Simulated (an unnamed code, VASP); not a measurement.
# InSe: VASP beside the unnamed code, part 2 of 2

One calculation is typed for both programs; each brings its own data sets. How far apart do they land? The cell is taken from a series of runs on this material, whose earlier steps may have relaxed, scaled, displaced or heated it; both programs get it as it stands.

VASP 6.6.1 and the unnamed code.

So far. Step 2 (VASP: single point, r2SCAN, spin-orbit coupling): The run ends at a pressure of 0.19 GPa, with forces up to 0.22 eV/Å.

## Step 3: unnamed code: single point, r2SCAN, spin-orbit coupling

Level of this step: the unnamed code beside VASP: Kohn-Sham DFT, plane waves, r2SCAN, spin-orbit coupling (unnamed code).

The unnamed code runs on its PAW fully relativistic soft_1 files.

The same cell, functional, mesh and smearing now go to the unnamed code, which takes its cutoff from its data sets.

The input, input.yaml:

```yaml
crystal:
  lattice:
    - [4.0275, 0.0, 0.0]
    - [-2.01375, 3.487917, 0.0]
    - [0.0, 0.0, 16.795]
  atoms:
    - { symbol: In, position: [0.3333333333, 0.6666666667, 0.1668643272] }
    - { symbol: In, position: [0.6666666667, 0.3333333333, 0.6668643272] }
    - { symbol: In, position: [0.3333333333, 0.6666666667, 0.3331356728] }
    - { symbol: In, position: [0.6666666667, 0.3333333333, 0.8331356728] }
    - { symbol: Se, position: [0.3333333333, 0.6666666667, 0.5901956818] }
    - { symbol: Se, position: [0.6666666667, 0.3333333333, 0.0901956818] }
    - { symbol: Se, position: [0.3333333333, 0.6666666667, 0.9098043182] }
    - { symbol: Se, position: [0.6666666667, 0.3333333333, 0.4098043182] }
kpoints:
  mp_grid: { grid: [6, 6, 2] }
  band_path:
    path:
      - [0.0, 0.0, 0.0]
      - [0.50000002, -2.0e-08, 0.0]
      - [0.33333334, 0.3333333, 0.0]
      - [0.0, 0.0, 0.5]
      - [0.50000002, -2.0e-08, 0.5]
      - [0.33333334, 0.3333333, 0.5]
    npoints: 1
hamiltonian:
  xc: r2scan
  pseudopotentials: { kind: paw_fr, paw: { folder: soft_1 } }
scf:
  occupations: { method: fermi_dirac, width: 0.02 }
  n_extra_bands: 12
magnetization:
  noncollinear: true
  spin_orbit: true
output:
  eigenvalues: true
  forces: true
  stress: true
```

Launch:

```sh
dft run input.yaml --threads 2 --pin off --max-ram 92160MiB --backend cuda --events-out ev --progress --plain --runs-dir out --devices 1 --max-vram 13GiB
```

Numbers of over 12 decimals in the logs are rounded to 6 here.

Output:

```text
scf.n_extra_bands = 12 over 116 filled bands (N_el = 116.0): the run solves 128 bands
GPUs: using 1 of 1 available (devices: 1).
Engine: dft, x86_64-unknown-linux-gnu
Pseudopotentials: kind: paw_fr
Pseudopotential: In, paw, valence charge 13, recommended cutoff 500 eV (meta_gga), soft_1/In.paw
Pseudopotential: Se, paw, valence charge 16, recommended cutoff 500 eV (meta_gga), soft_1/Se.paw
Functional definition: r2SCAN
  parameter k0 = 0.174
  parameter k1 = 0.065
  parameter a1 = 4.9479
  exchange = r2scan_x(k0 = k0, k1 = k1, a1 = a1)
  correlation = r2scan_c
non-collinear run that drives no moment, with spin-orbit: no starting moment large enough to seed its density (crystal.atoms[].spin), no starting occupations that ask for one, no magnetisation constraint and no magnetic field, so the semilocal B_xc is pinned to zero
device memory: the entry about to start is reckoned to put 5.7 GiB on a device that reports 47.0 GiB free (of which the cap on the GPU budget leaves the run 13.0 GiB)
GPU FFT provider: cuFFT
GPU libraries: cuBLAS 13.8.2, cuFFT 12.4.0, cuSOLVER 12.3.4
Crystal: 8 atoms, lattice volume = 235.929 Å³
Basis set: ecut = 500 eV, 6007 PW (Γ), exchange–correlation on 120×120×500 points (64 copies of the dense FFT grid, shifted against one another)
Bands: 128, of which v1, the nominal top of the filled ones, is band 116 counted from 1 (115 counted from 0)
Symmetry: 24 space group operations + 24 with time reversal
Magnetic group: BNS 194.264 (UNI 1494), of the structure as read, at distance tolerance 6.2e-5 Å
k-points: 14 of 72
Projection manifold: j_resolved (fully-relativistic pseudo-atomic orbitals)
Non-local potential: In, projectors of the file, resolved by j, l = 0: 2, l = 1: 4, l = 2: 4, l = 3: 2
Non-local potential: Se, projectors of the file, resolved by j, l = 0: 2, l = 1: 4, l = 2: 6, l = 3: 2
PAW form: soft (Blöchl's): semilocal exchange-correlation on the pseudo side does not see the compensation charge
PAW frozen core: In, regenerated for the run's functional (the file was generated under x = pbe(κ = 0.804, μ = 0.219515), c = pbe(β = 0.066725))
PAW frozen core: Se, regenerated for the run's functional (the file was generated under x = pbe(κ = 0.804, μ = 0.219515), c = pbe(β = 0.066725))
PAW one-centre angular grid: In, 590 points (default); XC on 224 Gauss nodes
PAW one-centre angular grid: Se, 590 points (default); XC on 283 of its mesh's 2701 points in the sphere
Initial density: superposition of atomic densities (chi_scale 0.1, normalization cell, long waves kept (reshape's long-wave potential 0.69 eV rms))
Initial wavefunctions: pseudopotential atomic-orbital guess
GPU buffer pool allocated for 112500 grid points (all kernels)
GPU transforms: local potential and band sums: pruned to the plane-wave sphere, on 30×30×125
Functional: x = r2scan, c = r2scan; τ floored in thin density (d = 2e-4 eV/Å³)
SCF iter   1: F=—  HF=-44317.936080 eV  |F-HF|=—  |Δ(HF+E_count)|=         —  Δρ=4.85e-2  dr2=2.34e1  dr2_τ=2.42e-2  dr2_m=0.00e0 (ungated)  ethr=3.10e-3  |M|=0.00e0 ∫|m|=0.00e0 μB  |m|>n=0.0e0 m-floor=0.0e0 τ_xc=0.0e0  β_m=0.30  ⟨swp⟩=6.4  Hψ=4139  notcnv=0
preconditioner: auto → Resta (q_TF=auto, 2.424 Å⁻¹)  ε∞=3.3  [insulator: Δε(μ)=0.371 eV  Ē_g=13.967 eV  σ=0.020 eV  W_gap=1.00  n_scr=66 (ndim 8)  ℏωp=21.1 eV  f_vac=0.032  D(μ)=0.00/eV (n_scr^D=0)  ε∞_Penn≈3.3]
spin=Noncollinear: Resta preconditioning applied to the charge; magnetization (m_x, m_y, m_z) channels mix plain (no charge-response kernel on spin).
SCF iter   2: F=—  HF=-44314.474943 eV  |F-HF|=—  |Δ(HF+E_count)|=    3.46e0  Δρ=2.78e-2  dr2=3.82e0  dr2_τ=9.05e-3  dr2_m=0.00e0 (ungated)  ethr=3.10e-3  |M|=0.00e0 ∫|m|=0.00e0 μB  |m|>n=0.0e0 m-floor=0.0e0 τ_xc=0.0e0  β_m=0.40  ⟨swp⟩=4.0  Hψ=1731  notcnv=0  defer=60
SCF iter   3: F=—  HF=-44313.864301 eV  |F-HF|=—  |Δ(HF+E_count)|=   6.11e-1  Δρ=1.32e-2  dr2=3.73e-1  dr2_τ=1.11e-3  dr2_m=0.00e0 (ungated)  ethr=3.10e-3  |M|=0.00e0 ∫|m|=0.00e0 μB  |m|>n=0.0e0 m-floor=0.0e0 τ_xc=0.0e0  β_m=0.60  ⟨swp⟩=3.1  Hψ=1236  notcnv=0  defer=56
SCF iter   4: F=—  HF=-44313.826696 eV  |F-HF|=—  |Δ(HF+E_count)|=   3.76e-2  Δρ=3.12e-3  dr2=6.49e-2  dr2_τ=2.12e-4  dr2_m=0.00e0 (ungated)  ethr=3.22e-4  |M|=0.00e0 ∫|m|=0.00e0 μB  |m|>n=0.0e0 m-floor=0.0e0 τ_xc=0.0e0  β_m=0.58  ⟨swp⟩=3.9  Hψ=1749  notcnv=0  defer=56
SCF iter   5: F=—  HF=-44313.818140 eV  |F-HF|=—  |Δ(HF+E_count)|=   8.56e-3  Δρ=1.16e-3  dr2=8.93e-3  dr2_τ=1.10e-5  dr2_m=0.00e0 (ungated)  ethr=5.59e-5  |M|=0.00e0 ∫|m|=0.00e0 μB  |m|>n=0.0e0 m-floor=0.0e0 τ_xc=0.0e0  β_m=0.79  ⟨swp⟩=3.4  Hψ=1580  notcnv=0  defer=56
SCF iter   6: F=—  HF=-44313.818335 eV  |F-HF|=—  |Δ(HF+E_count)|=   1.96e-4  Δρ=3.78e-4  dr2=9.65e-4  dr2_τ=2.99e-6  dr2_m=0.00e0 (ungated)  ethr=7.69e-6  |M|=0.00e0 ∫|m|=0.00e0 μB  |m|>n=0.0e0 m-floor=0.0e0 τ_xc=0.0e0  β_m=0.81  ⟨swp⟩=2.7  Hψ=1231  notcnv=0  defer=56
SCF iter   7: F=—  HF=-44313.817553 eV  |F-HF|=—  |Δ(HF+E_count)|=   7.83e-4  Δρ=1.25e-4  dr2=1.16e-4  dr2_τ=1.94e-7  dr2_m=0.00e0 (ungated)  ethr=8.31e-7  |M|=0.00e0 ∫|m|=0.00e0 μB  |m|>n=0.0e0 m-floor=0.0e0 τ_xc=0.0e0  β_m=0.89  ⟨swp⟩=1.9  Hψ=1023  notcnv=0  defer=56
SCF iter   8: F=—  HF=-44313.817705 eV  |F-HF|=—  |Δ(HF+E_count)|=   1.53e-4  Δρ=4.33e-5  dr2=1.13e-5  dr2_τ=1.51e-8  dr2_m=0.00e0 (ungated)  ethr=1.00e-7  |M|=0.00e0 ∫|m|=0.00e0 μB  |m|>n=0.0e0 m-floor=0.0e0 τ_xc=0.0e0  β_m=0.90  ⟨swp⟩=2.9  Hψ=1388  notcnv=0  defer=56
SCF iter   9: F=—  HF=-44313.817712 eV  |F-HF|=—  |Δ(HF+E_count)|=   7.01e-6  Δρ=1.26e-5  dr2=1.18e-6  dr2_τ=1.31e-9  dr2_m=0.00e0 (ungated)  ethr=9.75e-9  |M|=0.00e0 ∫|m|=0.00e0 μB  |m|>n=0.0e0 m-floor=0.0e0 τ_xc=0.0e0  β_m=0.95  ⟨swp⟩=2.7  Hψ=1334  notcnv=0  defer=56
SCF iter  10: F=-44313.817712 eV  HF=-44313.817712 eV  |F-HF|=6.25e-9  |Δ(HF+E_count)|=   1.32e-8  Δρ=1.86e-6  dr2=2.07e-8  dr2_τ=1.08e-10  dr2_m=0.00e0 (ungated)  ethr=8.62e-11  |M|=0.00e0 ∫|m|=0.00e0 μB  |m|>n=0.0e0 m-floor=0.0e0 τ_xc=0.0e0  ⟨swp⟩=9.9  Hψ=4917  notcnv=0
SCF 1 converged in 10 iterations: F = -44313.817712 eV  dr2 = 2.07e-8
  greatest PAW one-centre occupation: 0.999 electrons in one spin orbital (limit 2), on the Se atom at site 7 (counted from 0), in its partial waves of l = 2
device memory: the entry about to start is reckoned to put 2.3 GiB on a device that reports 53.3 GiB free (of which the cap on the GPU budget leaves the run 13.0 GiB)
NSCF: frozen V_eff on 6 k-points
SCF converged after 10 iterations
Magnetization: |M| = 0.0000 μB,  M = (+0.0000, +0.0000, +0.0000) μB
Absolute magnetization: 0.0000 μB (∫|m|)
  site 0: m = (+0.0000, +0.0000, +0.0000) μB, |m| = 0.0000 μB  (R = 1.10 Å)
  site 1: m = (+0.0000, +0.0000, +0.0000) μB, |m| = 0.0000 μB  (R = 1.10 Å)
  site 2: m = (+0.0000, +0.0000, +0.0000) μB, |m| = 0.0000 μB  (R = 1.10 Å)
  site 3: m = (+0.0000, +0.0000, +0.0000) μB, |m| = 0.0000 μB  (R = 1.10 Å)
  site 4: m = (+0.0000, +0.0000, +0.0000) μB, |m| = 0.0000 μB  (R = 1.10 Å)
  site 5: m = (+0.0000, +0.0000, +0.0000) μB, |m| = 0.0000 μB  (R = 1.10 Å)
  site 6: m = (+0.0000, +0.0000, +0.0000) μB, |m| = 0.0000 μB  (R = 1.10 Å)
  site 7: m = (+0.0000, +0.0000, +0.0000) μB, |m| = 0.0000 μB  (R = 1.10 Å)
Free energy (F): -44313.817712 eV
Harris-Foulkes:  -44313.817712 eV  (|F-HF|=6.25e-9)
Internal energy: -44313.817712 eV  (E = F + TS)
E sigma→0 (E₀):  -44313.817712 eV
Fermi energy:    7.210851 eV
--- Per-component energies (eV) ---
  E_band       = -1935.624924
  E_kinetic    = 1315.003579
  E_local      = -16503.207203  (includes V_loc(G=0)·N_el)
  E_nonlocal   = -104.070978
  E_hartree    = 8015.325164
  E_xc         = -848.398387
  E_vxc        = -765.300442  (∫ρ·V_xc dr)
  E_paw        = -25461.923094  (= ΣΔE_a)
  E_vpaw       = -1954.404624  (= ΣTr[D̂ρ^β])
  E_aug_tail   = -0.000373  (compensation charges beyond the density's cutoff)
  E_vtau       = 45.702858  (kinetic-family band-sum trace: ∫τ·v_τ [+ j·A + Jᵃ·Aᵃ] dr)
  E_ewald      = -10723.457398
  E_core_change = -3.089022  (= ΣΔE_core)
  E_smearing   = -0.000000  (= −TS)
  E_closure    = 0.000000  (closes the sum)
  Σ components = -44313.817712   (vs F -44313.817712, Δ=0.00e0)
--- Forces (eV/Å), atoms counted from 1 ---
  atom   1  In     0.00000000    -0.00000000    -0.13053367
  atom   2  In     0.00000000     0.00000000    -0.13053367
  atom   3  In    -0.00000000    -0.00000000     0.13053367
  atom   4  In     0.00000000     0.00000000     0.13053367
  atom   5  Se    -0.00000000     0.00000000     0.24086904
  atom   6  Se     0.00000000    -0.00000000     0.24086904
  atom   7  Se    -0.00000000     0.00000000    -0.24086904
  atom   8  Se    -0.00000000    -0.00000000    -0.24086904
  max |Σ_I F_I| component: 1.39e-17 eV/Å
--- Stress (GPa, compression-positive) ---
        0.138713       0.000000       0.000000
        0.000000       0.138713       0.000000
        0.000000       0.000000       0.201841
  P = ⅓ Tr σ = 0.1598 GPa (1.598 kbar)
--- Band table (eV; the first three rows and the last of 14) ---
  k-point 0: bands = [... 112 lower, 5.7854, 5.7854, 6.8139, 6.8139, 7.6078, 7.6078, 8.8849, 8.8849, ... 8 higher]
  k-point 1: bands = [... 112 lower, 5.9915, 5.9915, 5.9915, 5.9915, 8.3719, 8.3719, 8.3719, 8.3719, ... 8 higher]
  k-point 2: bands = [... 112 lower, 5.7290, 5.7290, 6.5540, 6.5540, 8.7725, 8.7725, 9.2730, 9.2730, ... 8 higher]
  k-point 13: bands = [... 112 lower, 5.1414, 5.1414, 5.2302, 5.2302, 8.7360, 8.7360, 8.7631, 8.7631, ... 8 higher]
```

Elapsed: 14 s, on 1 × NVIDIA H100 80GB HBM3 (shared by up to 6 runs) with 2 threads of AMD EPYC 7R13 (Zen 3), shared host; peak memory 1.5 GiB.

## Step 4: Side by side

Known differences besides the potentials themselves: spin-orbit coupling enters by fully relativistic files in the unnamed code and inside the spheres in VASP; VASP keeps PBE cores, the unnamed code makes them for the functional; the data sets hold 116 valence electrons in the unnamed code (on its PAW fully relativistic soft_1 files) and 76 in VASP; the cutoff is 500 eV in the unnamed code and 550 eV in VASP. Total energies have different zeros and are not compared.

The two programs side by side:

| quantity | unnamed code | VASP | difference |
| --- | --- | --- | --- |
| pressure (GPa) | 0.16 | 0.19 | -0.03 |
| gap on the k mesh (eV) | 0.794 | 0.782 | +0.011 |

Forces (eV/Å; atoms numbered as in POSCAR):

```csv
atom,"unnamed code x, y, z","VASP x, y, z"
In1,"0.000, 0.000, -0.131","0.000, 0.000, -0.119"
In2,"0.000, 0.000, -0.131","0.000, 0.000, -0.119"
In3,"0.000, 0.000, 0.131","0.000, 0.000, 0.119"
In4,"0.000, 0.000, 0.131","0.000, 0.000, 0.119"
Se5,"0.000, 0.000, 0.241","0.000, 0.000, 0.225"
Se6,"0.000, 0.000, 0.241","0.000, 0.000, 0.225"
Se7,"0.000, 0.000, -0.241","0.000, 0.000, -0.225"
Se8,"0.000, 0.000, -0.241","0.000, 0.000, -0.225"
```

The forces differ by 8.0 meV/Å r.m.s., which is 7.7 % of the r.m.s. force of 0.104 eV/Å (both taken over all components). A gap on the mesh is an upper bound, since the band edges may lie between its points.

## Step 5: Outcome

```json
{"r.m.s. force difference (single point, r2SCAN, spin-orbit coupling)": "8 meV/Å"}
```

In words: The r.m.s. force difference is 8 meV/Å (single point, r2SCAN, spin-orbit coupling), within the 12 meV/Å picked in this series as the mark of a large difference. The data sets hold unlike numbers of valence electrons (116 in the unnamed code and 76 in VASP), so part of the differences may come from the potentials. How closely two codes agree says nothing of how well the functional describes the real material.

[Lines on the potential files, build, host, timing and source positions are cut from VASP's logs without a mark.]

[Logs are printed without paths, hosts, clocks, repeated set-up lines and the standing remarks that a program may print on its own settings, such as how far it seeks lower states.]

[Hosts, paths, dates, database ids (printed as entryN), source tags and the programs' standing remarks are cut or masked in the printed files.]

[VASP runs that did not converge can be left out without a line of their own.]
